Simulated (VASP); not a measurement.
# TaNbMo2N2 (P4mm) in VASP: notebook

The runs below take TaNbMo2N2 through single point, relaxation of cell and atoms, with PBE.

Everything below comes from runs of VASP 6.6.1. Logs are shortened: lines on timing, memory, paths and dates and some standing lists are left out, and cuts for length are marked.

## Step 1: The crystal as given

The structure is tetragonal, space group P4mm (No. 99). Conventional cell: a = 3.096 Å, b = 3.096 Å, c = 7.827 Å, α = 90.00°, β = 90.00°, γ = 90.00°. Around Ta (site symmetry 4mm) lie 5 N at 2.21 to 2.27 Å. Around Mo (site symmetry 4mm) lie 1 N at 2.17 Å. Mo (site symmetry 4mm) has 1 N at 2.16 Å as nearest neighbours. Nb (site symmetry 4mm) has 5 N at 2.21 to 2.28 Å as nearest neighbours. N (site symmetry 4mm) is surrounded by 1 Mo at 2.17 Å and 4 Ta at 2.21 Å and 1 Nb at 2.28 Å. N (site symmetry 4mm) is surrounded by 1 Mo at 2.16 Å and 4 Nb at 2.21 Å and 1 Ta at 2.27 Å.

The cell comes from a database or a generator and needn't be the stable form of this composition.

## Step 2: Single point, PBE

INCAR reads:

```
  PREC = Accurate
  ENCUT = 520
  EDIFF = 1E-6
  ISMEAR = -1
  SIGMA = 0.05
  LREAL = F
  LASPH = T
  NELM = 60
  ALGO = Normal
  ISIF = 2
  LWAVE = F
  LCHARG = T
  GGA = PE
  LELF = T
  LVHAR = T
  NBANDS = 40
```

KPOINTS reads:

```
Automatic mesh
0
Gamma
  7 7 3
```

POSCAR reads:

```
TaNbMo2N2
1.0
    3.0958053441      0.0000000000      0.0000000000
    0.0000000000      3.0958053441      0.0000000000
    0.0000000000      0.0000000000      7.8274133479
Ta Mo Nb N
1 2 1 2
Direct
    0.0000000000      0.5000000000      0.3364273622
    0.5000000000      0.0000000000      0.0962264906
    0.0000000000      0.5000000000      0.9023997913
    0.5000000000      0.0000000000      0.6646866982
    0.5000000000      0.0000000000      0.3737728386
    0.0000000000      0.5000000000      0.6264868191
```

Potentials or basis: VASP PAW PBE potentials, release 64 (Ta_pv, Mo_sv, Nb_sv, N).

Started as:

```
$ cat potpaw_PBE.64/Ta_pv/POTCAR potpaw_PBE.64/Mo_sv/POTCAR potpaw_PBE.64/Nb_sv/POTCAR potpaw_PBE.64/N/POTCAR > POTCAR
$ mpirun -np 1 vasp_std > vasp.out
```

OUTCAR:

```text
PREC = Accurate
   ENCUT = 520
   EDIFF = 1E-6
   ISMEAR = -1
   LREAL = F
   LASPH = T
   NELM = 60
   ISIF = 2
   GGA = PE

 ion  position               nearest neighbor table
   1  0.000  0.500  0.336-   5 2.21   5 2.21   5 2.21   5 2.21   6 2.27   2 2.89   2 2.89   2 2.89
                             2 2.89   3 3.40
   2  0.500  0.000  0.096-   5 2.17   3 2.66   3 2.66   3 2.66   3 2.66   1 2.89   1 2.89   1 2.89
                             1 2.89
   3  0.000  0.500  0.902-   6 2.16   2 2.66   2 2.66   2 2.66   2 2.66   4 2.87   4 2.87   4 2.87
                             4 2.87   1 3.40
   4  0.500  0.000  0.665-   6 2.21   6 2.21   6 2.21   6 2.21   5 2.28   3 2.87   3 2.87   3 2.87
                             3 2.87
   5  0.500  0.000  0.374-   2 2.17   1 2.21   1 2.21   1 2.21   1 2.21   4 2.28
   6  0.000  0.500  0.626-   3 2.16   4 2.21   4 2.21   4 2.21   4 2.21   1 2.27

  LATTYP: Found a simple tetragonal cell.
 ALAT       =     3.0958053441
 C/A-ratio  =     2.5283932541

  Lattice vectors:

 A1 = (   3.0958053441,   0.0000000000,   0.0000000000)
 A2 = (   0.0000000000,   3.0958053441,   0.0000000000)
 A3 = (   0.0000000000,   0.0000000000,   7.8274133479)

Analysis of symmetry for initial positions (statically):
=====================================================================
 Subroutine PRICEL returns:
 Original cell was already a primitive cell.

 Routine SETGRP: Setting up the symmetry group for a
 simple tetragonal supercell.

 Subroutine GETGRP returns: Found  8 space group operations
 (whereof  4 operations were pure point group operations)
 out of a pool of 16 trial point group operations.

The static configuration has the point symmetry C_2v.
 The point group associated with its full space group is C_4v.

Analysis of symmetry for dynamics (positions and initial velocities):
=====================================================================
 Subroutine PRICEL returns:
 Original cell was already a primitive cell.

 Routine SETGRP: Setting up the symmetry group for a
 simple tetragonal supercell.

 Subroutine GETGRP returns: Found  8 space group operations
 (whereof  4 operations were pure point group operations)
 out of a pool of 16 trial point group operations.

The dynamic configuration has the point symmetry C_2v.
 The point group associated with its full space group is C_4v.

 Subroutine INISYM returns: Found  8 space group operations
 (whereof  4 operations are pure point group operations),
 and found     1 'primitive' translations

----------------------------------------------------------------------------------------

                                     Primitive cell

  volume of cell :      75.0180

  direct lattice vectors                    reciprocal lattice vectors
     3.095805344  0.000000000  0.000000000     0.323017725  0.000000000  0.000000000
     0.000000000  3.095805344  0.000000000     0.000000000  0.323017725  0.000000000
     0.000000000  0.000000000  7.827413348     0.000000000  0.000000000  0.127756125

  length of vectors
     3.095805344  3.095805344  7.827413348     0.323017725  0.323017725  0.127756125

  position of ions in fractional coordinates (direct lattice)
     0.000000000  0.500000000  0.336427362
     0.500000000  0.000000000  0.096226491
     0.000000000  0.500000000  0.902399791
     0.500000000  0.000000000  0.664686698
     0.500000000  0.000000000  0.373772839
     0.000000000  0.500000000  0.626486819

  ion indices of the primitive-cell ions
   primitive index   ion index
                 1           1
                 2           2
                 3           3
                 4           4
                 5           5
                 6           6

----------------------------------------------------------------------------------------

 KPOINTS: Automatic mesh

Automatic generation of k-mesh.
 Grid dimensions read from file:
 generate k-points for:    7    7    3

 Generating k-lattice:

  Cartesian coordinates                     Fractional coordinates (reciprocal lattice)
     0.046145389  0.000000000  0.000000000     0.142857143  0.000000000  0.000000000
     0.000000000  0.046145389  0.000000000     0.000000000  0.142857143  0.000000000
     0.000000000  0.000000000  0.042585375     0.000000000  0.000000000  0.333333333

  Length of vectors
     0.046145389  0.046145389  0.042585375

  Shift w.r.t. Gamma in fractional coordinates (k-lattice)
     0.000000000  0.000000000  0.000000000

 Subroutine IBZKPT returns following result:
 ===========================================

 Found     20 irreducible k-points:

 Following reciprocal coordinates:
            Coordinates               Weight
  0.000000  0.000000  0.000000      1.000000
  0.142857  0.000000  0.000000      4.000000
  0.285714  0.000000  0.000000      4.000000
  0.428571  0.000000  0.000000      4.000000
  0.142857  0.142857  0.000000      4.000000
  0.285714  0.142857  0.000000      8.000000
[... 12 lines left out ...]
  0.428571  0.285714  0.333333     16.000000
  0.428571  0.428571  0.333333      8.000000
   k-points           NKPTS =     20   k-points in BZ     NKDIM =     20   number of bands    NBANDS=     40
   number of dos      NEDOS =    301   number of ions     NIONS =      6
   total plane-waves  NPLWV =  34560
   dimension x,y,z NGX =    24 NGY =   24 NGZ =   60
   dimension x,y,z NGXF=    48 NGYF=   48 NGZF=  120
   ions per type =               1   2   1   2
   NGX,Y,Z   is equivalent  to a cutoff of  12.89, 12.89, 12.74 a.u.
   NGXF,Y,Z  is equivalent  to a cutoff of  25.78, 25.78, 25.49 a.u.
 SYSTEM =  unknown system
   PREC   = accura    normal or accurate (medium, high low for compatibility)
   ISTART =      0    job   : 0-new  1-cont  2-samecut
   ICHARG =      2    charge: 1-file 2-atom 10-const
   ISPIN  =      1    spin polarized calculation?
   LNONCOLLINEAR =      F non collinear calculations
   LSORBIT =      F    spin-orbit coupling
   LASPH  =      T    aspherical Exc in radial PAW
   ENCUT  =  520.0 eV  38.22 Ry    6.18 a.u.   5.76  5.76 14.55*2*pi/ulx,y,z
   NELM   =     60;   NELMIN=  2; NELMDL= -5     # of ELM steps
   EDIFF  = 0.1E-05   stopping-criterion for ELM
   LREAL  =      F    real-space projection
   EDIFFG = 0.1E-04   stopping-criterion for IOM
   NSW    =      0    number of steps for IOM
   IBRION =     -1    ionic relax: 0-MD 1-quasi-New 2-CG
   NFREE  =      0    steps in history (QN), initial steepest desc. (CG)
   ISIF   =      2    stress and relaxation
   ISYM   =      2    0-nonsym 1-usesym 2-fastsym
   POTIM  = 0.5000    time-step for ionic-motion
   TEBEG  =    0.0;   TEEND  =   0.0 temperature during run
   PSTRESS=    0.0 pullay stress
   NELECT =      62.0000    total number of electrons
   NUPDOWN=      -1.0000    fix difference up-down
   EMIN   =  10.00;   EMAX   =-10.00  energy-range for DOS
   EFERMI =   0.00;   METHOD = LEGACY
   ISMEAR =    -1;   SIGMA  =   0.05  broadening in eV -4-tet -1-fermi 0-gaus
   EFERMI_NEDOS =   21; number of points for ismear=-14 and -15
   IALGO  =     38    algorithm
   IMIX   =      4    mixing-type and parameters
     AMIX     =   0.40;   BMIX     =  1.00
     AMIX_MAG =   1.60;   BMIX_MAG =  1.00
  volume/ion in A,a.u.               =      12.50        84.37
  Fermi-wavevector in a.u.,A,eV,Ry     =   1.536327  2.903236 32.113822  2.360299
  Thomas-Fermi vector in A             =   2.642991
   LORBIT       =      0    0 simple, 1 ext, 2 COOP (PROOUT), +10 PAW based schemes
   GGA     = PE    functional components
[... 5 lines left out ...]
 non-spin polarized calculation
  energy-cutoff  :      520.00
  volume of cell :       75.02
 maximum number of plane-waves:      2041
 NGX is ok and might be reduce to    24
   NGX = 11   NGY = 11   NGZ = 29

 number of electron      61.9999998 magnetization

 Free energy of the ion-electron system (eV)
  ---------------------------------------------------
  ext. energy  EPLUGINS =         0.00000000
  ---------------------------------------------------
  free energy    TOTEN  =       -65.25770019 eV

  energy without entropy =      -65.24913661  energy(sigma->0) =      -65.25341840

 E-fermi :  11.4492     XC(G=0): -13.2925

 val. band max:       11.4197072351   @ k =   0.2857   0.0000   0.0000
 cond. band min:      11.5212541647   @ k =   0.2857   0.1429   0.0000
 fundamental gap:      0.1015469296
 Fermi energy:        11.4491520741

 k-point     1 :       0.0000    0.0000    0.0000
  band No.  band energies     occupation
      1     -49.4889      2.00000
      2     -49.1919      2.00000
      3     -44.5237      2.00000
      4     -24.1383      2.00000
      5     -24.0358      2.00000
      6     -24.0358      2.00000
[... 32 lines left out ...]
     39      13.2747      0.00000
     40      14.5316      0.00000

 k-point     2 :       0.1429    0.0000    0.0000
  band No.  band energies     occupation
      1     -49.4698      2.00000
      2     -49.2014      2.00000
      3     -44.5151      2.00000
      4     -24.1735      2.00000
      5     -24.1090      2.00000
      6     -24.0194      2.00000
[... 32 lines left out ...]
     39      14.3110      0.00000
     40      14.4580      0.00000

 k-point     3 :       0.2857    0.0000    0.0000
  band No.  band energies     occupation
      1     -49.4192      2.00000
      2     -49.2303      2.00000
      3     -44.4957      2.00000
      4     -24.3845      2.00000
      5     -24.1413      2.00000
      6     -23.9828      2.00000
[... 32 lines left out ...]
     39      14.3131      0.00000
     40      14.9096      0.00000

 k-point     4 :       0.4286    0.0000    0.0000
  band No.  band energies     occupation
      1     -49.3556      2.00000
      2     -49.2765      2.00000
      3     -44.4801      2.00000
      4     -24.5478      2.00000
      5     -24.1914      2.00000
      6     -23.9537      2.00000
[... 32 lines left out ...]
     39      14.8062      0.00000
     40      15.3698      0.00000
[... 600 lines left out ...]
     39      14.3768      0.00000
     40      15.0545      0.00000

 k-point    19 :       0.4286    0.2857    0.3333
  band No.  band energies     occupation
      1     -49.3302      2.00000
      2     -49.2699      2.00000
      3     -44.4523      2.00000
      4     -24.4524      2.00000
      5     -24.2768      2.00000
      6     -24.0483      2.00000
[... 32 lines left out ...]
     39      14.7054      0.00000
     40      15.5977      0.00000

 k-point    20 :       0.4286    0.4286    0.3333
  band No.  band energies     occupation
      1     -49.3144      2.00000
      2     -49.2678      2.00000
      3     -44.4367      2.00000
      4     -24.4204      2.00000
      5     -24.4171      2.00000
      6     -23.9980      2.00000
[... 32 lines left out ...]
     39      15.3639      0.00000
     40      15.5860      0.00000

------------------------ aborting loop because EDIFF is reached ----------------------------------------

  FORCE on cell =-STRESS in cart. coord.  units (eV):
  Direction    XX          YY          ZZ          XY          YZ          ZX
  --------------------------------------------------------------------------------------
  -------------------------------------------------------------------------------------
  Total        0.1209538      0.1209538      0.1627906      0.0000000      0.0000000      0.0000000
  in kB        2.5832386      2.5832386      3.4767563      0.0000000      0.0000000      0.0000000
  external PRESSURE =       2.8810778 kB  Pullay stress =       0.0000000 kB

 VOLUME and BASIS-vectors are now :
 -----------------------------------------------------------------------------
  energy-cutoff  :      520.00
  volume of cell :       75.02
      direct lattice vectors                 reciprocal lattice vectors
     3.095805344  0.000000000  0.000000000     0.323017725  0.000000000  0.000000000
     0.000000000  3.095805344  0.000000000     0.000000000  0.323017725  0.000000000
     0.000000000  0.000000000  7.827413348     0.000000000  0.000000000  0.127756125

 POSITION                                       TOTAL-FORCE (eV/Angst)
 -----------------------------------------------------------------------------------
      0.00000      1.54790      2.63336         0.000000      0.000000     -0.012850
      1.54790      0.00000      0.75320         0.000000      0.000000      0.003510
      0.00000      1.54790      7.06346         0.000000      0.000000     -0.013264
      1.54790      0.00000      5.20278         0.000000      0.000000     -0.015536
      1.54790      0.00000      2.92567         0.000000      0.000000      0.026969
      0.00000      1.54790      4.90377         0.000000      0.000000      0.011171
 -----------------------------------------------------------------------------------
    total drift:                                0.000000      0.000000     -0.000267

  FREE ENERGIE OF THE ION-ELECTRON SYSTEM (eV)
  ---------------------------------------------------
  free  energy   TOTEN  =       -65.2577001851 eV

  energy  without entropy=      -65.2491366069  energy(sigma->0) =      -65.25341840
```

It took 74 s on 1 thread of Intel Xeon Platinum 8259CL at 2.50GHz (Skylake/Cascade Lake), shared host; peak memory 0.22 GiB.

What came out:

| Quantity | Value |
| --- | --- |
| Free energy | -65.2577 eV |
| Pressure | 0.3 GPa |
| Largest force | 0.027 eV/Å |
| Band gap on the k mesh | none (metal or under the smearing width) |

Forces in eV/Å, atoms in the order of the input:
```
Ta   0.000  0.000 -0.013
Mo   0.000  0.000  0.004
Mo   0.000  0.000 -0.013
Nb   0.000  0.000 -0.016
N    0.000  0.000  0.027
N    0.000  0.000  0.011
```

[end of part 1 of 2]
